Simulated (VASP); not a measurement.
# K2GaAgF6 (Fm-3m) in VASP: single point with PBEsol

Aim: the single point of K2GaAgF6 with PBEsol.

Everything below comes from runs of VASP 6.6.1. Logs are shortened: lines on timing, memory, paths and dates and some standing lists are left out, and cuts for length are marked.

### 1 The cell of the first run

Symmetry: Fm-3m, No. 225, cubic system. The conventional cell has a = 8.516 Å, b = 8.516 Å, c = 8.516 Å, α = 90.00°, β = 90.00°, γ = 90.00°. Within 4.0 Å of K (site symmetry -43m) lie 12 F at 3.02 Å and 4 Ga at 3.69 Å and 4 Ag at 3.69 Å. Within 2.5 Å of Ga (site symmetry m-3m) lie 6 F at 1.90 Å. Ag (site symmetry m-3m) has 6 F at 2.36 Å within 3.1 Å. F (site symmetry 4mm) has 1 Ga at 1.90 Å and 1 Ag at 2.36 Å within 2.5 Å.

### 2 Single point, PBEsol

The input, INCAR:

```
SYSTEM = K2GaAgF6
PREC = Accurate
ENCUT = 700
EDIFF = 1E-6
ISMEAR = 0
SIGMA = 0.05
LREAL = .FALSE.
LASPH = .TRUE.
NELM = 120
ALGO = Normal
ISIF = 2
LWAVE = .FALSE.
LCHARG = .TRUE.
GGA = PS
LELF = .TRUE.
LVHAR = .TRUE.
NBANDS = 57
GGA_COMPAT = .FALSE.
```

The input, KPOINTS:

```
Automatic mesh
0
G
  6 6 6
  0 0 0
```

The input, POSCAR:

```
K2GaAgF6
1.0
    0.0000000000      4.2578773968      4.2578773968
    4.2578773968      0.0000000000      4.2578773968
    4.2578773968      4.2578773968      0.0000000000
K Ga Ag F
2 1 1 6
Direct
    0.2500000000      0.2500000000      0.2500000000
    0.7500000000      0.7500000000      0.7500000000
    0.0000000000      0.0000000000      0.0000000000
    0.5000000000      0.5000000000      0.5000000000
    0.2230788701      0.2230788701      0.7769211299
    0.2230788701      0.7769211299      0.7769211299
    0.7769211299      0.7769211299      0.2230788701
    0.2230788701      0.7769211299      0.2230788701
    0.7769211299      0.2230788701      0.7769211299
    0.7769211299      0.2230788701      0.2230788701
```

Potentials or basis: VASP PAW PBE potentials, release 64 (K_sv, Ga_d, Ag_sv_GW, F).

Run with:

```bash
$ cat potpaw_PBE.64/K_sv/POTCAR potpaw_PBE.64/Ga_d/POTCAR potpaw_PBE.64/Ag_sv_GW/POTCAR potpaw_PBE.64/F/POTCAR > POTCAR
$ mpirun -np 1 vasp_std > vasp.out
```

OUTCAR:

```text
SYSTEM = K2GaAgF6
   PREC = Accurate
   ENCUT = 700
   EDIFF = 1E-6
   ISMEAR = 0
   LREAL = .FALSE.
   LASPH = .TRUE.
   NELM = 120
   ISIF = 2
   GGA = PS

 ion  position               nearest neighbor table
   1  0.250  0.250  0.250-
   2  0.750  0.750  0.750-
   3  0.000  0.000  0.000-   5 1.90   6 1.90   7 1.90   8 1.90   9 1.90  10 1.90
   4  0.500  0.500  0.500-
   5  0.223  0.223  0.777-   3 1.90
   6  0.223  0.777  0.777-   3 1.90
   7  0.777  0.777  0.223-   3 1.90
   8  0.223  0.777  0.223-   3 1.90
   9  0.777  0.223  0.777-   3 1.90
  10  0.777  0.223  0.223-   3 1.90

  LATTYP: Found a face centered cubic cell.
 ALAT       =     8.5157547936

  Lattice vectors:

 A1 = (   0.0000000000,   4.2578773968,   4.2578773968)
 A2 = (   4.2578773968,   0.0000000000,   4.2578773968)
 A3 = (   4.2578773968,   4.2578773968,   0.0000000000)

Analysis of symmetry for initial positions (statically):
=====================================================================
 Subroutine PRICEL returns:
 Original cell was already a primitive cell.

 Routine SETGRP: Setting up the symmetry group for a
 face centered cubic supercell.

 Subroutine GETGRP returns: Found 48 space group operations
 (whereof 48 operations were pure point group operations)
 out of a pool of 48 trial point group operations.

The static configuration has the point symmetry O_h .

Analysis of symmetry for dynamics (positions and initial velocities):
=====================================================================
 Subroutine PRICEL returns:
 Original cell was already a primitive cell.

 Routine SETGRP: Setting up the symmetry group for a
 face centered cubic supercell.

 Subroutine GETGRP returns: Found 48 space group operations
 (whereof 48 operations were pure point group operations)
 out of a pool of 48 trial point group operations.

The dynamic configuration has the point symmetry O_h .

 Subroutine INISYM returns: Found 48 space group operations
 (whereof 48 operations are pure point group operations),
 and found     1 'primitive' translations

----------------------------------------------------------------------------------------

                                     Primitive cell

  volume of cell :     154.3865

  direct lattice vectors                    reciprocal lattice vectors
[... 101 lines left out ...]
   ISYM   =      2    0-nonsym 1-usesym 2-fastsym
   POTIM  = 0.5000    time-step for ionic-motion
   TEBEG  =    0.0;   TEEND  =   0.0 temperature during run
   PSTRESS=    0.0 pullay stress
   NELECT =      92.0000    total number of electrons
   NUPDOWN=      -1.0000    fix difference up-down
   EMIN   =  10.00;   EMAX   =-10.00  energy-range for DOS
   EFERMI =   0.00;   METHOD = LEGACY
   ISMEAR =     0;   SIGMA  =   0.05  broadening in eV -4-tet -1-fermi 0-gaus
   EFERMI_NEDOS =   21; number of points for ismear=-14 and -15
   IALGO  =     38    algorithm
   IMIX   =      4    mixing-type and parameters
     AMIX     =   0.40;   BMIX     =  1.00
     AMIX_MAG =   1.60;   BMIX_MAG =  1.00
  volume/ion in A,a.u.               =      15.44       104.19
  Fermi-wavevector in a.u.,A,eV,Ry     =   1.377635  2.603353 25.822215  1.897879
  Thomas-Fermi vector in A             =   2.502771
   LORBIT       =      0    0 simple, 1 ext, 2 COOP (PROOUT), +10 PAW based schemes
   GGA     = PS    functional components
   LHFCALC =     F    Hartree Fock is set to
   AEXX    =    0.0000 exact exchange contribution
   IVDW    =     0    specifies the selected vdW correction
   LEPSILON=     F    determine dielectric tensor
   LRPA    =     F    only Hartree local field effects (RPA)
 non-spin polarized calculation
 Gauss-broadening in eV      SIGMA  =   0.05
  energy-cutoff  :      700.00
  volume of cell :      154.39
 maximum number of plane-waves:      6532
 NGX is ok and might be reduce to    54
   NGX = 25   NGY = 25   NGZ = 25

 number of electron      91.9999989 magnetization

 Free energy of the ion-electron system (eV)
  ---------------------------------------------------
  ext. energy  EPLUGINS =         0.00000000
  ---------------------------------------------------
  free energy    TOTEN  =       -42.65700609 eV

  energy without entropy =      -42.65700609  energy(sigma->0) =      -42.65700609

 E-fermi :   1.1421     XC(G=0):  -9.5571

 val. band max:        0.6355021549   @ k =   0.5000   0.5000   0.0000
 cond. band min:       2.6875570938   @ k =   0.0000   0.0000   0.0000
 fundamental gap:      2.0520549389
 Fermi energy:         1.1420819979

 k-point     1 :       0.0000    0.0000    0.0000
  band No.  band energies     occupation
      1     -87.9907      2.00000
      2     -51.5719      2.00000
      3     -51.5719      2.00000
      4     -51.5719      2.00000
      5     -27.8823      2.00000
      6     -27.8600      2.00000
[... 949 lines left out ...]
     56       9.9504      0.00000
     57      10.1026      0.00000

------------------------ aborting loop because EDIFF is reached ----------------------------------------

  FORCE on cell =-STRESS in cart. coord.  units (eV):
  Direction    XX          YY          ZZ          XY          YZ          ZX
  --------------------------------------------------------------------------------------
  -------------------------------------------------------------------------------------
  Total       -0.0381339     -0.0381339     -0.0381339      0.0000000     -0.0000000      0.0000000
  in kB       -0.3957424     -0.3957424     -0.3957424      0.0000000     -0.0000000      0.0000000
  external PRESSURE =      -0.3957424 kB  Pullay stress =       0.0000000 kB

 VOLUME and BASIS-vectors are now :
 -----------------------------------------------------------------------------
  energy-cutoff  :      700.00
  volume of cell :      154.39
      direct lattice vectors                 reciprocal lattice vectors
     0.000000000  4.257877397  4.257877397    -0.117429403  0.117429403  0.117429403
     4.257877397  0.000000000  4.257877397     0.117429403 -0.117429403  0.117429403
     4.257877397  4.257877397  0.000000000     0.117429403  0.117429403 -0.117429403

 POSITION                                       TOTAL-FORCE (eV/Angst)
 -----------------------------------------------------------------------------------
      2.12894      2.12894      2.12894         0.000000      0.000000     -0.000000
      6.38682      6.38682      6.38682         0.000000     -0.000000     -0.000000
      0.00000      0.00000      0.00000         0.000000      0.000000     -0.000000
      4.25788      4.25788      4.25788         0.000000      0.000000     -0.000000
      4.25788      4.25788      1.89968         0.000000      0.000000      0.075779
      6.61607      4.25788      4.25788        -0.075779      0.000000     -0.000000
      4.25788      4.25788      6.61607         0.000000      0.000000     -0.075779
      4.25788      1.89968      4.25788         0.000000      0.075779     -0.000000
      4.25788      6.61607      4.25788         0.000000     -0.075779     -0.000000
      1.89968      4.25788      4.25788         0.075779      0.000000     -0.000000
 -----------------------------------------------------------------------------------
    total drift:                               -0.000000     -0.000000     -0.000000

  FREE ENERGIE OF THE ION-ELECTRON SYSTEM (eV)
  ---------------------------------------------------
  free  energy   TOTEN  =       -42.6570060874 eV

  energy  without entropy=      -42.6570060874  energy(sigma->0) =      -42.65700609
```

It took 6.9 min on 1 thread of Intel Xeon Platinum 8375C at 2.90GHz (Ice Lake), shared host; peak memory 0.54 GiB.

Results:

```
Free energy            : -42.6570 eV
Pressure               : 0.0 GPa
Largest force          : 0.076 eV/Å
Band gap on the k mesh : 2.05 eV
```

Forces on the atoms (eV/Å):
```
K    0.000  0.000  0.000
K    0.000  0.000  0.000
Ga   0.000  0.000  0.000
Ag   0.000  0.000  0.000
F    0.000  0.000  0.076
F   -0.076  0.000  0.000
F    0.000  0.000 -0.076
F    0.000  0.076  0.000
F    0.000 -0.076  0.000
F    0.076  0.000  0.000
```

Caveat: the PAW data sets were made with another functional, which shifts forces and pressure a little. A k mesh can miss the band edges.
